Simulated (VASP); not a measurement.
# Sr3BiN (Pm-3m) in VASP: further runs

The runs below take Sr3BiN through single point, with r2SCAN.

Everything below comes from runs of VASP 6.6.1. Logs are shortened: lines on timing, memory, paths and dates and some standing lists are left out, and cuts for length are marked.

## Step 1: The cell of the first run

The structure is cubic, space group Pm-3m (No. 221). Conventional cell: a = 5.304 Å, b = 5.304 Å, c = 5.304 Å, α = 90.00°, β = 90.00°, γ = 90.00°. Within 3.5 Å of Sr (site symmetry 4/mmm) lie 2 N at 2.65 Å. Bi (site symmetry m-3m) has 12 Sr at 3.75 Å and 8 N at 4.59 Å within 4.9 Å. Within 3.5 Å of N (site symmetry m-3m) lie 6 Sr at 2.65 Å.

## Step 2: Single point, r2SCAN

Contents of POSCAR:

```
Sr3BiN
1.0
    5.3038286894      0.0000000000      0.0000000000
    0.0000000000      5.3038286894      0.0000000000
    0.0000000000      0.0000000000      5.3038286894
Sr Bi N
3 1 1
Direct
    0.5000000000      0.5000000000      0.0000000000
    0.0000000000      0.5000000000      0.5000000000
    0.5000000000      0.0000000000      0.5000000000
    0.0000000000      0.0000000000      0.0000000000
    0.5000000000      0.5000000000      0.5000000000
```

Contents of INCAR.step1:

```
SYSTEM = Sr3BiN
PREC = Accurate
ENCUT = 520
ISMEAR = 1
SIGMA = 0.05
LREAL = .FALSE.
LASPH = .TRUE.
NELM = 100
NBANDS = 33
GGA = PE
ALGO = Normal
EDIFF = 1E-4
LWAVE = .TRUE.
LCHARG = .FALSE.
```

Contents of INCAR.step2:

```
SYSTEM = Sr3BiN
PREC = Accurate
ENCUT = 520
EDIFF = 1E-6
ISMEAR = 1
SIGMA = 0.05
LREAL = .FALSE.
LASPH = .TRUE.
NELM = 100
ALGO = Normal
ISIF = 2
LWAVE = .FALSE.
LCHARG = .FALSE.
METAGGA = R2SCAN
LMIXTAU = .TRUE.
NBANDS = 33
ISTART = 1
```

Contents of KPOINTS:

```
regular mesh
0
G
  5 5 5
  0 0 0
```

Potentials or basis: VASP PAW PBE potentials, release 64 (Sr_sv, Bi_d, N).

Started as:

```bash
$ cat potpaw_PBE.64/Sr_sv/POTCAR potpaw_PBE.64/Bi_d/POTCAR potpaw_PBE.64/N/POTCAR > POTCAR
$ cp INCAR.step1 INCAR
$ mpirun -np 1 vasp_std > vasp.out
$ cp INCAR.step2 INCAR
$ mpirun -np 1 vasp_std > vasp.out
```

OUTCAR:

```text
SYSTEM = Sr3BiN
   PREC = Accurate
   ENCUT = 520
   EDIFF = 1E-6
   ISMEAR = 1
   LREAL = .FALSE.
   LASPH = .TRUE.
   NELM = 100
   ISIF = 2
   METAGGA = R2SCAN
   ISTART = 1

 ion  position               nearest neighbor table
   1  0.500  0.500  0.000-   5 2.65   5 2.65   4 3.75   2 3.75   2 3.75   3 3.75   3 3.75   3 3.75
                             4 3.75   3 3.75   2 3.75   4 3.75   2 3.75   4 3.75
   2  0.000  0.500  0.500-   5 2.65   5 2.65   4 3.75   1 3.75   1 3.75   4 3.75   3 3.75   4 3.75
                             4 3.75   1 3.75   3 3.75   3 3.75   1 3.75   3 3.75
   3  0.500  0.000  0.500-   5 2.65   5 2.65   4 3.75   1 3.75   1 3.75   4 3.75   1 3.75   2 3.75
                             2 3.75   1 3.75   2 3.75   4 3.75   4 3.75   2 3.75
   4  0.000  0.000  0.000-   1 3.75   2 3.75   3 3.75   2 3.75   3 3.75   1 3.75   2 3.75   2 3.75
                             1 3.75   3 3.75   3 3.75   1 3.75
   5  0.500  0.500  0.500-   1 2.65   2 2.65   3 2.65   1 2.65   3 2.65   2 2.65

  LATTYP: Found a simple cubic cell.
 ALAT       =     5.3038286894

  Lattice vectors:

 A1 = (   5.3038286894,   0.0000000000,   0.0000000000)
 A2 = (   0.0000000000,   5.3038286894,   0.0000000000)
 A3 = (   0.0000000000,   0.0000000000,   5.3038286894)

Analysis of symmetry for initial positions (statically):
=====================================================================
 Subroutine PRICEL returns:
 Original cell was already a primitive cell.

 Routine SETGRP: Setting up the symmetry group for a
 simple cubic supercell.

 Subroutine GETGRP returns: Found 48 space group operations
 (whereof 48 operations were pure point group operations)
 out of a pool of 48 trial point group operations.

The static configuration has the point symmetry O_h .

Analysis of symmetry for dynamics (positions and initial velocities):
=====================================================================
 Subroutine PRICEL returns:
 Original cell was already a primitive cell.

 Routine SETGRP: Setting up the symmetry group for a
 simple cubic supercell.

 Subroutine GETGRP returns: Found 48 space group operations
 (whereof 48 operations were pure point group operations)
 out of a pool of 48 trial point group operations.

The dynamic configuration has the point symmetry O_h .

 Subroutine INISYM returns: Found 48 space group operations
 (whereof 48 operations are pure point group operations),
 and found     1 'primitive' translations

----------------------------------------------------------------------------------------

                                     Primitive cell

  volume of cell :     149.1999

  direct lattice vectors                    reciprocal lattice vectors
     5.303828689  0.000000000  0.000000000     0.188543043  0.000000000  0.000000000
     0.000000000  5.303828689  0.000000000     0.000000000  0.188543043  0.000000000
     0.000000000  0.000000000  5.303828689     0.000000000  0.000000000  0.188543043

  length of vectors
     5.303828689  5.303828689  5.303828689     0.188543043  0.188543043  0.188543043

  position of ions in fractional coordinates (direct lattice)
     0.500000000  0.500000000  0.000000000
     0.000000000  0.500000000  0.500000000
     0.500000000  0.000000000  0.500000000
     0.000000000  0.000000000  0.000000000
     0.500000000  0.500000000  0.500000000

  ion indices of the primitive-cell ions
   primitive index   ion index
                 1           1
                 2           2
                 3           3
                 4           4
                 5           5

----------------------------------------------------------------------------------------

 KPOINTS: regular mesh

Automatic generation of k-mesh.
 Grid dimensions read from file:
 generate k-points for:    5    5    5

 Generating k-lattice:

  Cartesian coordinates                     Fractional coordinates (reciprocal lattice)
     0.037708609  0.000000000  0.000000000     0.200000000  0.000000000  0.000000000
     0.000000000  0.037708609  0.000000000     0.000000000  0.200000000  0.000000000
     0.000000000  0.000000000  0.037708609     0.000000000  0.000000000  0.200000000

  Length of vectors
     0.037708609  0.037708609  0.037708609

  Shift w.r.t. Gamma in fractional coordinates (k-lattice)
     0.000000000  0.000000000  0.000000000

 Subroutine IBZKPT returns following result:
 ===========================================

 Found     10 irreducible k-points:

 Following reciprocal coordinates:
            Coordinates               Weight
  0.000000  0.000000  0.000000      1.000000
  0.200000  0.000000  0.000000      6.000000
  0.400000  0.000000  0.000000      6.000000
  0.200000  0.200000  0.000000     12.000000
  0.400000  0.200000  0.000000     24.000000
  0.400000  0.400000  0.000000     12.000000
  0.200000  0.200000  0.200000      8.000000
  0.400000  0.200000  0.200000     24.000000
  0.400000  0.400000  0.200000     24.000000
  0.400000  0.400000  0.400000      8.000000
   k-points           NKPTS =     10   k-points in BZ     NKDIM =     10   number of bands    NBANDS=     33
   number of dos      NEDOS =    301   number of ions     NIONS =      5
   total plane-waves  NPLWV =  64000
   dimension x,y,z NGX =    40 NGY =   40 NGZ =   40
   dimension x,y,z NGXF=    80 NGYF=   80 NGZF=   80
   ions per type =               3   1   1
   NGX,Y,Z   is equivalent  to a cutoff of  12.54, 12.54, 12.54 a.u.
   NGXF,Y,Z  is equivalent  to a cutoff of  25.08, 25.08, 25.08 a.u.
 SYSTEM =  Sr3BiN
   PREC   = accura    normal or accurate (medium, high low for compatibility)
   ISTART =      1    job   : 0-new  1-cont  2-samecut
   ICHARG =      0    charge: 1-file 2-atom 10-const
   ISPIN  =      1    spin polarized calculation?
   LNONCOLLINEAR =      F non collinear calculations
   LSORBIT =      F    spin-orbit coupling
   LASPH  =      T    aspherical Exc in radial PAW
   ENCUT  =  520.0 eV  38.22 Ry    6.18 a.u.   9.86  9.86  9.86*2*pi/ulx,y,z
   NELM   =    100;   NELMIN=  2; NELMDL=  0     # of ELM steps
   EDIFF  = 0.1E-05   stopping-criterion for ELM
   LREAL  =      F    real-space projection
   EDIFFG = 0.1E-04   stopping-criterion for IOM
   NSW    =      0    number of steps for IOM
   IBRION =     -1    ionic relax: 0-MD 1-quasi-New 2-CG
   NFREE  =      0    steps in history (QN), initial steepest desc. (CG)
   ISIF   =      2    stress and relaxation
   ISYM   =      2    0-nonsym 1-usesym 2-fastsym
   POTIM  = 0.5000    time-step for ionic-motion
   TEBEG  =    0.0;   TEEND  =   0.0 temperature during run
   PSTRESS=    0.0 pullay stress
   NELECT =      50.0000    total number of electrons
   NUPDOWN=      -1.0000    fix difference up-down
   EMIN   =  10.00;   EMAX   =-10.00  energy-range for DOS
   EFERMI =   0.00;   METHOD = LEGACY
   ISMEAR =     1;   SIGMA  =   0.05  broadening in eV -4-tet -1-fermi 0-gaus
   EFERMI_NEDOS =   21; number of points for ismear=-14 and -15
   IALGO  =     38    algorithm
   IMIX   =      4    mixing-type and parameters
     AMIX     =   0.40;   BMIX     =  1.00
     AMIX_MAG =   1.60;   BMIX_MAG =  1.00
  volume/ion in A,a.u.               =      29.84       201.37
  Fermi-wavevector in a.u.,A,eV,Ry     =   1.137126  2.148857 17.593096  1.293056
  Thomas-Fermi vector in A             =   2.273831
   LORBIT       =      0    0 simple, 1 ext, 2 COOP (PROOUT), +10 PAW based schemes
   METAGGA = R2SCAN    functional components
   LHFCALC =     F    Hartree Fock is set to
   AEXX    =    0.0000 exact exchange contribution
   IVDW    =     0    specifies the selected vdW correction
   LEPSILON=     F    determine dielectric tensor
   LRPA    =     F    only Hartree local field effects (RPA)
 non-spin polarized calculation
 Methfessel and Paxton  Order N= 1 SIGMA  =   0.05
  energy-cutoff  :      520.00
  volume of cell :      149.20
 maximum number of plane-waves:      4036
 NGX is ok and might be reduce to    40
   NGX = 19   NGY = 19   NGZ = 19

 number of electron      50.0000011 magnetization

 Free energy of the ion-electron system (eV)
  ---------------------------------------------------
  ext. energy  EPLUGINS =         0.00000000
  ---------------------------------------------------
  free energy    TOTEN  =      -118.29747427 eV

  energy without entropy =     -118.29754385  energy(sigma->0) =     -118.29749746

 E-fermi :   3.5008     XC(G=0):  -9.4944

 val. band max:        3.4587303736   @ k =   0.0000   0.0000   0.0000
 cond. band min:       4.1009536115   @ k =   0.0000   0.0000   0.0000
 fundamental gap:      0.6422232379
 Fermi energy:         3.5008244843

 k-point     1 :       0.0000    0.0000    0.0000
  band No.  band energies     occupation
      1     -33.1313      2.00000
      2     -33.0511      2.00000
      3     -33.0511      2.00000
      4     -18.8156      2.00000
      5     -18.8156      2.00000
      6     -18.8156      2.00000
[... 25 lines left out ...]
     32       8.2752      0.00000
     33       8.2752      0.00000

 k-point     2 :       0.2000    0.0000    0.0000
  band No.  band energies     occupation
      1     -33.1245      2.00000
      2     -33.0577      2.00000
      3     -33.0510      2.00000
      4     -18.8164      2.00000
      5     -18.8164      2.00000
      6     -18.8156      2.00000
[... 25 lines left out ...]
     32       7.8478      0.00000
     33       8.5095      0.00000
[... 250 lines left out ...]
     32       7.8906      0.00000
     33       8.0592      0.00000

 k-point    10 :       0.4000    0.4000    0.4000
  band No.  band energies     occupation
      1     -33.0821      2.00000
      2     -33.0744      2.00000
      3     -33.0744      2.00000
      4     -18.8162      2.00000
      5     -18.8162      2.00000
      6     -18.8162      2.00000
[... 25 lines left out ...]
     32       7.4744      0.00000
     33       8.6082      0.00000

------------------------ aborting loop because EDIFF is reached ----------------------------------------

  FORCE on cell =-STRESS in cart. coord.  units (eV):
  Direction    XX          YY          ZZ          XY          YZ          ZX
  --------------------------------------------------------------------------------------
  -------------------------------------------------------------------------------------
  Total       -1.7069852     -1.7069852     -1.7069852      0.0000000      0.0000000      0.0000000
  in kB      -18.3303969    -18.3303969    -18.3303969      0.0000000      0.0000000      0.0000000
  external PRESSURE =     -18.3303969 kB  Pullay stress =       0.0000000 kB

 VOLUME and BASIS-vectors are now :
 -----------------------------------------------------------------------------
  energy-cutoff  :      520.00
  volume of cell :      149.20
      direct lattice vectors                 reciprocal lattice vectors
     5.303828689  0.000000000  0.000000000     0.188543043  0.000000000  0.000000000
     0.000000000  5.303828689  0.000000000     0.000000000  0.188543043  0.000000000
     0.000000000  0.000000000  5.303828689     0.000000000  0.000000000  0.188543043

 POSITION                                       TOTAL-FORCE (eV/Angst)
 -----------------------------------------------------------------------------------
      2.65191      2.65191      0.00000         0.000000      0.000000      0.000000
      0.00000      2.65191      2.65191         0.000000      0.000000      0.000000
      2.65191      0.00000      2.65191         0.000000      0.000000      0.000000
      0.00000      0.00000      0.00000         0.000000      0.000000      0.000000
      2.65191      2.65191      2.65191         0.000000      0.000000      0.000000
 -----------------------------------------------------------------------------------
    total drift:                                0.000000      0.000000     -0.000000

  FREE ENERGIE OF THE ION-ELECTRON SYSTEM (eV)
  ---------------------------------------------------
  free  energy   TOTEN  =      -118.2974742710 eV

  energy  without entropy=     -118.2975438459  energy(sigma->0) =     -118.29749746
```

It took 2.6 min on 1 thread of Intel Xeon Platinum 8259CL at 2.50GHz (Skylake/Cascade Lake), shared host; peak memory 0.28 GiB.

What came out:

```
Free energy            : -118.2975 eV
Pressure               : -1.8 GPa
Band gap on the k mesh : 0.64 eV
```

Levels at points of the mesh, in eV from the valence-band top:
```tsv
k point	band 23	band 24	band 25	band 26	band 27	band 28
(0.00, 0.00, 0.00)	0.00	0.00	0.00	0.64	0.64	0.80
```

Caveat: the PAW data sets were made with another functional, which shifts forces and pressure a little; spin-orbit coupling is left out, which moves the levels of the heavy elements; an odd mesh through Γ misses points on the zone boundary, where band edges can lie.

## Step 3: Single point, r2SCAN

This run uses another cell than the first one, of 30.41 Å³/atom.

Changes to POSCAR since step 2:

```diff
@@ -2,5 +2,5 @@
 1.0
-    5.3038286894      0.0000000000      0.0000000000
-    0.0000000000      5.3038286894      0.0000000000
-    0.0000000000      0.0000000000      5.3038286894
+    5.3376119486      0.0000000000      0.0000000000
+    0.0000000000      5.3376119486      0.0000000000
+    0.0000000000      0.0000000000      5.3376119486
 Sr Bi N
```

Contents of INCAR.step1:

```
SYSTEM = Sr3BiN
PREC     = Accurate       ! precision mode
ENCUT    = 520            ! plane-wave cutoff, eV
ISMEAR   = 1              ! smearing method
SIGMA    = 0.05           ! smearing width, eV
LREAL    = .FALSE.        ! projectors in reciprocal space
LASPH    = .TRUE.         ! aspherical terms in the spheres
NELM     = 80             ! most SCF steps
NBANDS   = 33             ! bands
GGA      = PE             ! functional
ALGO     = Normal         ! electronic algorithm
EDIFF    = 1E-4           ! SCF threshold, eV
LWAVE    = .TRUE.         ! write WAVECAR
LCHARG   = .FALSE.        ! write CHGCAR
```

Contents of INCAR.step2:

```
SYSTEM = Sr3BiN
PREC     = Accurate       ! precision mode
ENCUT    = 520            ! plane-wave cutoff, eV
EDIFF    = 1E-6           ! SCF threshold, eV
ISMEAR   = 1              ! smearing method
SIGMA    = 0.05           ! smearing width, eV
LREAL    = .FALSE.        ! projectors in reciprocal space
LASPH    = .TRUE.         ! aspherical terms in the spheres
NELM     = 80             ! most SCF steps
ALGO     = Normal         ! electronic algorithm
ISIF     = 2              ! what is computed and relaxed
LWAVE    = .FALSE.        ! write WAVECAR
LCHARG   = .TRUE.         ! write CHGCAR
METAGGA  = R2SCAN         ! meta-GGA
LMIXTAU  = .TRUE.       
LELF     = .TRUE.         ! ELF
LVHAR    = .TRUE.       
NBANDS   = 33             ! bands
ISTART   = 1
```

KPOINTS is that of step 2.

Potentials or basis: VASP PAW PBE potentials, release 64 (Sr_sv, Bi_d, N).

Started as:

```bash
$ cat potpaw_PBE.64/Sr_sv/POTCAR potpaw_PBE.64/Bi_d/POTCAR potpaw_PBE.64/N/POTCAR > POTCAR
$ cp INCAR.step1 INCAR
$ mpirun -np 1 vasp_std > vasp.out
$ cp INCAR.step2 INCAR
$ mpirun -np 1 vasp_std > vasp.out
```

OUTCAR:

```text
SYSTEM = Sr3BiN
   PREC = Accurate
   ENCUT = 520
   EDIFF = 1E-6
   ISMEAR = 1
   LREAL = .FALSE.
   LASPH = .TRUE.
   NELM = 80
   ISIF = 2
   METAGGA = R2SCAN
   ISTART = 1

 ion  position               nearest neighbor table
   1  0.500  0.500  0.000-   5 2.67   5 2.67   4 3.77   2 3.77   2 3.77   3 3.77   3 3.77   3 3.77
                             4 3.77   3 3.77   2 3.77   4 3.77   2 3.77   4 3.77
[... 554 lines left out ...]
  --------------------------------------------------------------------------------------
  -------------------------------------------------------------------------------------
  Total       -2.4289486     -2.4289486     -2.4289486     -0.0000000      0.0000000      0.0000000
  in kB      -25.5910392    -25.5910392    -25.5910392     -0.0000000      0.0000000      0.0000000
  external PRESSURE =     -25.5910392 kB  Pullay stress =       0.0000000 kB

 VOLUME and BASIS-vectors are now :
 -----------------------------------------------------------------------------
  energy-cutoff  :      520.00
  volume of cell :      152.07
      direct lattice vectors                 reciprocal lattice vectors
     5.337611949  0.000000000  0.000000000     0.187349701  0.000000000  0.000000000
     0.000000000  5.337611949  0.000000000     0.000000000  0.187349701  0.000000000
     0.000000000  0.000000000  5.337611949     0.000000000  0.000000000  0.187349701

 POSITION                                       TOTAL-FORCE (eV/Angst)
 -----------------------------------------------------------------------------------
      2.66881      2.66881      0.00000         0.000000      0.000000      0.000000
      0.00000      2.66881      2.66881         0.000000      0.000000      0.000000
      2.66881      0.00000      2.66881         0.000000      0.000000      0.000000
      0.00000      0.00000      0.00000         0.000000      0.000000      0.000000
      2.66881      2.66881      2.66881         0.000000      0.000000      0.000000
 -----------------------------------------------------------------------------------
    total drift:                                0.000000      0.000000     -0.000000

  FREE ENERGIE OF THE ION-ELECTRON SYSTEM (eV)
  ---------------------------------------------------
  free  energy   TOTEN  =      -118.2589084992 eV

  energy  without entropy=     -118.2589780741  energy(sigma->0) =     -118.25893169
```

OUTCAR.step1:

```text
SYSTEM = Sr3BiN
   PREC = Accurate
   ENCUT = 520
   ISMEAR = 1
   LREAL = .FALSE.
   LASPH = .TRUE.
[... 580 lines left out ...]
      2.66881      0.00000      2.66881         0.000000      0.000000      0.000000
      0.00000      0.00000      0.00000         0.000000      0.000000      0.000000
      2.66881      2.66881      2.66881         0.000000      0.000000      0.000000
 -----------------------------------------------------------------------------------
    total drift:                                0.000000      0.000000     -0.000000

  FREE ENERGIE OF THE ION-ELECTRON SYSTEM (eV)
  ---------------------------------------------------
  free  energy   TOTEN  =       -21.4513649498 eV

  energy  without entropy=      -21.4514378558  energy(sigma->0) =      -21.45138925
```

Run time: 2.7 min. Hardware: 1 thread of Intel Xeon Platinum 8259CL at 2.50GHz (Skylake/Cascade Lake), shared host; peak memory 0.27 GiB.

What came out:

```yaml
Free_energy: -118.2589 eV
Pressure: -2.6 GPa
Band_gap_on_the_k_mesh: 0.67 eV
```

Levels at points of the mesh, in eV from the valence-band top:
```tsv
k point	band 22	band 23	band 24	band 25	band 26	band 27	band 28	band 29
(0.00, 0.00, 0.00)	-1.00	0.00	0.00	0.00	0.67	0.67	0.73	1.77
```

Caveat: the PAW data sets were made with another functional, which shifts forces and pressure a little; spin-orbit coupling is left out, which moves the levels of the heavy elements; an odd mesh through Γ misses points on the zone boundary, where band edges can lie.
